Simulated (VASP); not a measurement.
# LiLaO3 (Pm-3m) in VASP: further runs

Runs on LiLaO3. Level: PBEsol. Tasks: single point.

All numbers are computed with VASP 6.6.1; they aren't measurements. Logs are shortened: lines on timing, memory, paths and dates and some standing lists are left out, and cuts for length are marked.

### 1 The crystal as given

Symmetry: Pm-3m, No. 221, cubic system. The conventional cell has a = 3.823 Å, b = 3.823 Å, c = 3.823 Å, α = 90.00°, β = 90.00°, γ = 90.00°. Li (site symmetry m-3m) is surrounded by 6 O at 1.91 Å. Around La (site symmetry m-3m) lie 12 O at 2.70 Å. O (site symmetry 4/mmm) is surrounded by 2 Li at 1.91 Å.

The cell comes from a database or a generator and needn't be the stable form of this composition.

### 2 Single point, PBEsol

INCAR reads:

```
PREC     = Accurate       # precision mode
ENCUT    = 520            # plane-wave cutoff, eV
EDIFF    = 1E-6           # SCF threshold, eV
ISMEAR   = -1             # smearing method
SIGMA    = 0.5            # smearing width, eV
LREAL    = F              # projectors in reciprocal space
LASPH    = T              # aspherical terms in the spheres
NELM     = 100            # most SCF steps
ALGO     = Normal         # electronic algorithm
ISIF     = 2              # what is computed and relaxed
LWAVE    = F              # write WAVECAR
LCHARG   = T              # write CHGCAR
GGA      = PS             # functional
LELF     = T              # ELF
LVHAR    = T            
NBANDS   = 24             # bands
```

KPOINTS reads:

```
Automatic mesh
0
Gamma
  6 6 6
```

POSCAR reads:

```
LiLaO3
1.0
    3.8226320000      0.0000000000      0.0000000000
    0.0000000000      3.8226320000      0.0000000000
    0.0000000000      0.0000000000      3.8226320000
Li La O
1 1 3
Direct
    0.5000000000      0.5000000000      0.5000000000
    0.0000000000      0.0000000000      0.0000000000
    0.5000000000      0.5000000000      0.0000000000
    0.5000000000      0.0000000000      0.5000000000
    0.0000000000      0.5000000000      0.5000000000
```

Potentials or basis: VASP PAW PBE potentials, release 64 (Li_sv, La, O).

On the command line:

```sh
$ cat potpaw_PBE.64/Li_sv/POTCAR potpaw_PBE.64/La/POTCAR potpaw_PBE.64/O/POTCAR > POTCAR
$ mpirun -np 1 vasp_std > vasp.out
```

OUTCAR:

```text
PREC = Accurate
   ENCUT = 520
   EDIFF = 1E-6
   ISMEAR = -1
   LREAL = F
   LASPH = T
   NELM = 100
   ISIF = 2
   GGA = PS

 ion  position               nearest neighbor table
   1  0.500  0.500  0.500-   3 1.91   4 1.91   5 1.91   3 1.91   4 1.91   5 1.91
   2  0.000  0.000  0.000-   3 2.70   4 2.70   5 2.70   4 2.70   5 2.70   3 2.70   5 2.70   5 2.70
                             3 2.70   4 2.70   4 2.70   3 2.70
   3  0.500  0.500  0.000-   1 1.91   1 1.91   2 2.70   2 2.70   2 2.70   2 2.70
   4  0.500  0.000  0.500-   1 1.91   1 1.91   2 2.70   2 2.70   2 2.70   2 2.70
   5  0.000  0.500  0.500-   1 1.91   1 1.91   2 2.70   2 2.70   2 2.70   2 2.70

  LATTYP: Found a simple cubic cell.
 ALAT       =     3.8226320000

  Lattice vectors:

 A1 = (   3.8226320000,   0.0000000000,   0.0000000000)
 A2 = (   0.0000000000,   3.8226320000,   0.0000000000)
 A3 = (   0.0000000000,   0.0000000000,   3.8226320000)

Analysis of symmetry for initial positions (statically):
=====================================================================
 Subroutine PRICEL returns:
 Original cell was already a primitive cell.

 Routine SETGRP: Setting up the symmetry group for a
 simple cubic supercell.

 Subroutine GETGRP returns: Found 48 space group operations
 (whereof 48 operations were pure point group operations)
 out of a pool of 48 trial point group operations.

The static configuration has the point symmetry O_h .

Analysis of symmetry for dynamics (positions and initial velocities):
=====================================================================
 Subroutine PRICEL returns:
 Original cell was already a primitive cell.

 Routine SETGRP: Setting up the symmetry group for a
 simple cubic supercell.

 Subroutine GETGRP returns: Found 48 space group operations
 (whereof 48 operations were pure point group operations)
 out of a pool of 48 trial point group operations.

The dynamic configuration has the point symmetry O_h .

 Subroutine INISYM returns: Found 48 space group operations
 (whereof 48 operations are pure point group operations),
 and found     1 'primitive' translations

----------------------------------------------------------------------------------------

                                     Primitive cell

  volume of cell :      55.8583

  direct lattice vectors                    reciprocal lattice vectors
     3.822632000  0.000000000  0.000000000     0.261599861  0.000000000  0.000000000
     0.000000000  3.822632000  0.000000000     0.000000000  0.261599861  0.000000000
     0.000000000  0.000000000  3.822632000     0.000000000  0.000000000  0.261599861

  length of vectors
     3.822632000  3.822632000  3.822632000     0.261599861  0.261599861  0.261599861

  position of ions in fractional coordinates (direct lattice)
     0.500000000  0.500000000  0.500000000
     0.000000000  0.000000000  0.000000000
     0.500000000  0.500000000  0.000000000
     0.500000000  0.000000000  0.500000000
     0.000000000  0.500000000  0.500000000

  ion indices of the primitive-cell ions
   primitive index   ion index
                 1           1
                 2           2
                 3           3
                 4           4
                 5           5

----------------------------------------------------------------------------------------

 KPOINTS: Automatic mesh

Automatic generation of k-mesh.
 Grid dimensions read from file:
 generate k-points for:    6    6    6

 Generating k-lattice:

  Cartesian coordinates                     Fractional coordinates (reciprocal lattice)
     0.043599977  0.000000000  0.000000000     0.166666667  0.000000000  0.000000000
     0.000000000  0.043599977  0.000000000     0.000000000  0.166666667  0.000000000
     0.000000000  0.000000000  0.043599977     0.000000000  0.000000000  0.166666667

  Length of vectors
     0.043599977  0.043599977  0.043599977

  Shift w.r.t. Gamma in fractional coordinates (k-lattice)
     0.000000000  0.000000000  0.000000000

 Subroutine IBZKPT returns following result:
 ===========================================

 Found     20 irreducible k-points:

 Following reciprocal coordinates:
            Coordinates               Weight
  0.000000  0.000000  0.000000      1.000000
  0.166667  0.000000  0.000000      6.000000
  0.333333  0.000000  0.000000      6.000000
  0.500000  0.000000  0.000000      3.000000
  0.166667  0.166667  0.000000     12.000000
  0.333333  0.166667  0.000000     24.000000
[... 12 lines left out ...]
  0.500000  0.500000  0.333333      6.000000
  0.500000  0.500000  0.500000      1.000000
   k-points           NKPTS =     20   k-points in BZ     NKDIM =     20   number of bands    NBANDS=     24
   number of dos      NEDOS =    301   number of ions     NIONS =      5
   total plane-waves  NPLWV =  21952
   dimension x,y,z NGX =    28 NGY =   28 NGZ =   28
   dimension x,y,z NGXF=    56 NGYF=   56 NGZF=   56
   ions per type =               1   1   3
   NGX,Y,Z   is equivalent  to a cutoff of  12.18, 12.18, 12.18 a.u.
   NGXF,Y,Z  is equivalent  to a cutoff of  24.35, 24.35, 24.35 a.u.
 SYSTEM =  unknown system
   PREC   = accura    normal or accurate (medium, high low for compatibility)
   ISTART =      0    job   : 0-new  1-cont  2-samecut
   ICHARG =      2    charge: 1-file 2-atom 10-const
   ISPIN  =      1    spin polarized calculation?
   LNONCOLLINEAR =      F non collinear calculations
   LSORBIT =      F    spin-orbit coupling
   LASPH  =      T    aspherical Exc in radial PAW
   ENCUT  =  520.0 eV  38.22 Ry    6.18 a.u.   7.11  7.11  7.11*2*pi/ulx,y,z
   NELM   =    100;   NELMIN=  2; NELMDL= -5     # of ELM steps
   EDIFF  = 0.1E-05   stopping-criterion for ELM
   LREAL  =      F    real-space projection
   EDIFFG = 0.1E-04   stopping-criterion for IOM
   NSW    =      0    number of steps for IOM
   IBRION =     -1    ionic relax: 0-MD 1-quasi-New 2-CG
   NFREE  =      0    steps in history (QN), initial steepest desc. (CG)
   ISIF   =      2    stress and relaxation
   ISYM   =      2    0-nonsym 1-usesym 2-fastsym
   POTIM  = 0.5000    time-step for ionic-motion
   TEBEG  =    0.0;   TEEND  =   0.0 temperature during run
   PSTRESS=    0.0 pullay stress
   NELECT =      32.0000    total number of electrons
   NUPDOWN=      -1.0000    fix difference up-down
   EMIN   =  10.00;   EMAX   =-10.00  energy-range for DOS
   EFERMI =   0.00;   METHOD = LEGACY
   ISMEAR =    -1;   SIGMA  =   0.50  broadening in eV -4-tet -1-fermi 0-gaus
   EFERMI_NEDOS =   21; number of points for ismear=-14 and -15
   IALGO  =     38    algorithm
   IMIX   =      4    mixing-type and parameters
     AMIX     =   0.40;   BMIX     =  1.00
     AMIX_MAG =   1.60;   BMIX_MAG =  1.00
  volume/ion in A,a.u.               =      11.17        75.39
  Fermi-wavevector in a.u.,A,eV,Ry     =   1.359656  2.569377 25.152602  1.848664
  Thomas-Fermi vector in A             =   2.486385
   LORBIT       =      0    0 simple, 1 ext, 2 COOP (PROOUT), +10 PAW based schemes
   GGA     = PS    functional components
   LHFCALC =     F    Hartree Fock is set to
   AEXX    =    0.0000 exact exchange contribution
   IVDW    =     0    specifies the selected vdW correction
   LEPSILON=     F    determine dielectric tensor
   LRPA    =     F    only Hartree local field effects (RPA)
 non-spin polarized calculation
  energy-cutoff  :      520.00
  volume of cell :       55.86
 maximum number of plane-waves:      1518
   NGX = 15   NGY = 15   NGZ = 15

 number of electron      31.9999994 magnetization

 Free energy of the ion-electron system (eV)
  ---------------------------------------------------
  ext. energy  EPLUGINS =         0.00000000
  ---------------------------------------------------
  free energy    TOTEN  =       -34.20214181 eV

  energy without entropy =      -32.01435204  energy(sigma->0) =      -33.10824692

 E-fermi :   5.5984     XC(G=0): -11.4110

 val. band max:        5.5943492969   @ k =   0.3333   0.3333   0.0000
 cond. band min:       5.6734311532   @ k =   0.1667   0.1667   0.0000
 fundamental gap:      0.0790818563
 Fermi energy:         5.5983740291

 k-point     1 :       0.0000    0.0000    0.0000
  band No.  band energies     occupation
      1     -35.6212      2.00000
      2     -25.0131      2.00000
      3     -11.4803      2.00000
      4     -10.0599      2.00000
      5     -10.0599      2.00000
      6      -8.5137      2.00000
[... 16 lines left out ...]
     23      10.2192      0.00019
     24      10.4271      0.00013

 k-point     2 :       0.1667    0.0000    0.0000
  band No.  band energies     occupation
      1     -35.6205      2.00000
      2     -24.9943      2.00000
      3     -11.6280      2.00000
      4     -10.3498      2.00000
      5     -10.0435      2.00000
      6      -8.4783      2.00000
[... 16 lines left out ...]
     23      10.3496      0.00015
     24      10.3527      0.00015

 k-point     3 :       0.3333    0.0000    0.0000
  band No.  band energies     occupation
      1     -35.6194      2.00000
      2     -24.9563      2.00000
      3     -11.9680      2.00000
      4     -10.6221      2.00000
      5     -10.0116      2.00000
      6      -8.4058      2.00000
[... 16 lines left out ...]
     23      10.3055      0.00016
     24      10.3055      0.00016
[... 406 lines left out ...]
 k-point    19 :       0.5000    0.5000    0.3333
  band No.  band energies     occupation
      1     -35.6150      2.00000
      2     -24.8247      2.00000
      3     -10.9777      2.00000
      4     -10.9777      2.00000
      5     -10.7159      2.00000
      6      -8.8868      2.00000
[... 16 lines left out ...]
     23      10.2533      0.00018
     24      10.2733      0.00017

 k-point    20 :       0.5000    0.5000    0.5000
  band No.  band energies     occupation
      1     -35.6143      2.00000
      2     -24.8099      2.00000
      3     -10.7316      2.00000
      4     -10.7316      2.00000
      5     -10.7316      2.00000
      6      -9.0782      2.00000
[... 16 lines left out ...]
     23      10.3597      0.00015
     24      10.3597      0.00015

------------------------ aborting loop because EDIFF is reached ----------------------------------------

  FORCE on cell =-STRESS in cart. coord.  units (eV):
  Direction    XX          YY          ZZ          XY          YZ          ZX
  --------------------------------------------------------------------------------------
  -------------------------------------------------------------------------------------
  Total       -1.8318710     -1.8318710     -1.8318710      0.0000000      0.0000000     -0.0000000
  in kB      -52.5433779    -52.5433779    -52.5433779      0.0000000      0.0000000     -0.0000000
  external PRESSURE =     -52.5433779 kB  Pullay stress =       0.0000000 kB

 VOLUME and BASIS-vectors are now :
 -----------------------------------------------------------------------------
  energy-cutoff  :      520.00
  volume of cell :       55.86
      direct lattice vectors                 reciprocal lattice vectors
     3.822632000  0.000000000  0.000000000     0.261599861  0.000000000  0.000000000
     0.000000000  3.822632000  0.000000000     0.000000000  0.261599861  0.000000000
     0.000000000  0.000000000  3.822632000     0.000000000  0.000000000  0.261599861

 POSITION                                       TOTAL-FORCE (eV/Angst)
 -----------------------------------------------------------------------------------
      1.91132      1.91132      1.91132         0.000000      0.000000      0.000000
      0.00000      0.00000      0.00000         0.000000      0.000000      0.000000
      1.91132      1.91132      0.00000         0.000000      0.000000      0.000000
      1.91132      0.00000      1.91132         0.000000      0.000000      0.000000
      0.00000      1.91132      1.91132         0.000000      0.000000      0.000000
 -----------------------------------------------------------------------------------
    total drift:                                0.000000      0.000000      0.000000

  FREE ENERGIE OF THE ION-ELECTRON SYSTEM (eV)
  ---------------------------------------------------
  free  energy   TOTEN  =       -34.2021418085 eV

  energy  without entropy=      -32.0143520396  energy(sigma->0) =      -33.10824692
```

Run time: 54 s. Hardware: 1 thread of Intel Xeon 8259CL, shared host; peak memory 0.15 GiB.

Results:

```
Free energy            : -34.2021 eV
Band gap on the k mesh : none (metal or under the smearing width)
```

Caveat: the cutoff is under 1.25 times the usual one of these potentials, so pressure, stress and relaxed cells hold a basis-set (Pulay) error; the PAW data sets were made with another functional, which shifts forces and pressure a little. The run has no spin-orbit coupling, so splittings on La are missing.

### 3 Single point, PBEsol

INCAR reads:

```
PREC = Accurate ; ENCUT = 520
EDIFF = 1E-7 ; ISMEAR = -1
SIGMA = 0.3 ; LREAL = F
LASPH = T ; NELM = 100
ALGO = Normal ; ISIF = 2
LWAVE = F ; LCHARG = F
GGA = PS ; NBANDS = 24
```

KPOINTS reads:

```
regular mesh
0
Gamma
  6 6 6
```

POSCAR is that of step 2.

Potentials or basis: VASP PAW PBE potentials, release 64 (Li_sv, La, O).

On the command line:

```sh
$ cat potpaw_PBE.64/Li_sv/POTCAR potpaw_PBE.64/La/POTCAR potpaw_PBE.64/O/POTCAR > POTCAR
$ mpirun -np 1 vasp_std > vasp.out
```

It took 55 s on 1 thread of Intel Xeon 8259CL, shared host; peak memory 0.15 GiB.

It converged, with:

* Free energy: -33.4101 eV
* Band gap on the k mesh: none (metal or under the smearing width)

Levels at points of the mesh, in eV from the Fermi level:
| k point | band 14 | band 15 | band 16 | band 17 | band 18 | band 19 |
| --- | --- | --- | --- | --- | --- | --- |
| (0.00, 0.00, 0.00) | -1.25 | 0.27 | 0.27 | 0.27 | 3.60 | 3.60 |
| (0.50, 0.00, 0.00) | -1.31 | -1.28 | -0.46 | -0.46 | 4.36 | 4.57 |
| (0.50, 0.50, 0.00) | -1.10 | -1.10 | -0.01 | 0.11 | 4.39 | 4.39 |
| (0.50, 0.50, 0.50) | 0.01 | 0.01 | 0.14 | 0.14 | 4.51 | 4.51 |

Caveat: the cutoff is under 1.25 times the usual one of these potentials, so pressure, stress and relaxed cells hold a basis-set (Pulay) error; the PAW data sets were made with another functional, which shifts forces and pressure a little. Spin-orbit coupling is left out, which matters for the levels of La.

### 4 Single point, PBEsol

INCAR reads:

```
SYSTEM = LiLaO3
ALGO = Normal ; EDIFF = 1E-7
ENCUT = 520 ; GGA = PS
ISIF = 2 ; ISMEAR = -1
LASPH = .True. ; LCHARG = .False.
LREAL = .False. ; LWAVE = .False.
NBANDS = 24 ; NELM = 100
PREC = Accurate ; SIGMA = 0.2
```

KPOINTS reads:

```
k-points
0
Gamma
  6 6 6
  0 0 0
```

POSCAR is that of step 3.

On the command line:

```sh
$ cat potpaw_PBE.64/Li_sv/POTCAR potpaw_PBE.64/La/POTCAR potpaw_PBE.64/O/POTCAR > POTCAR
$ mpirun -np 1 vasp_std > vasp.out
```

Run time: 51 s. Hardware: 1 thread of Intel Xeon 8259CL, shared host; peak memory 0.15 GiB.

Results (log left out):

- Free energy: -33.0904 eV
- Band gap on the k mesh: none (metal or under the smearing width)

Levels at points of the mesh, in eV from the Fermi level:
```csv
k point,band 13,band 14,band 15,band 16,band 17,band 18,band 19,band 20
"(0.00, 0.00, 0.00)",-1.18,-1.18,0.33,0.33,0.33,3.69,3.69,4.75
"(0.50, 0.00, 0.00)",-1.25,-1.25,-1.23,-0.40,-0.40,4.44,4.65,4.73
"(0.50, 0.50, 0.00)",-1.96,-1.04,-1.04,0.05,0.15,4.47,4.47,4.77
"(0.50, 0.50, 0.50)",0.08,0.08,0.08,0.18,0.18,4.59,4.59,4.59
```

Caveat: the cutoff is under 1.25 times the usual one of these potentials, so pressure, stress and relaxed cells hold a basis-set (Pulay) error; the PAW data sets were made with another functional, which shifts forces and pressure a little. The run has no spin-orbit coupling, so splittings on La are missing.

### 5 Overview

| smearing | gap on the mesh (eV) |
| --- | --- |
| fermi-dirac 0.5 eV | none |
| fermi-dirac 0.3 eV | none |
| fermi-dirac 0.2 eV | none |

Alike in all rows: task single point; level PBEsol; potentials or basis VASP PAW PBE potentials, release 64 (Li_sv, La, O); no spin polarisation; cell as given; k mesh 6 × 6 × 6; cutoff (eV) 520.

Every run on the cell as given and a fine mesh finds a metal.

Caveats: the cutoff is under 1.25 times the usual one of these potentials, so pressure, stress and relaxed cells hold a basis-set (Pulay) error; the PAW data sets were made with another functional, which shifts forces and pressure a little.

Total energies depend on the potentials used, so only differences within one code and one set of settings carry meaning.
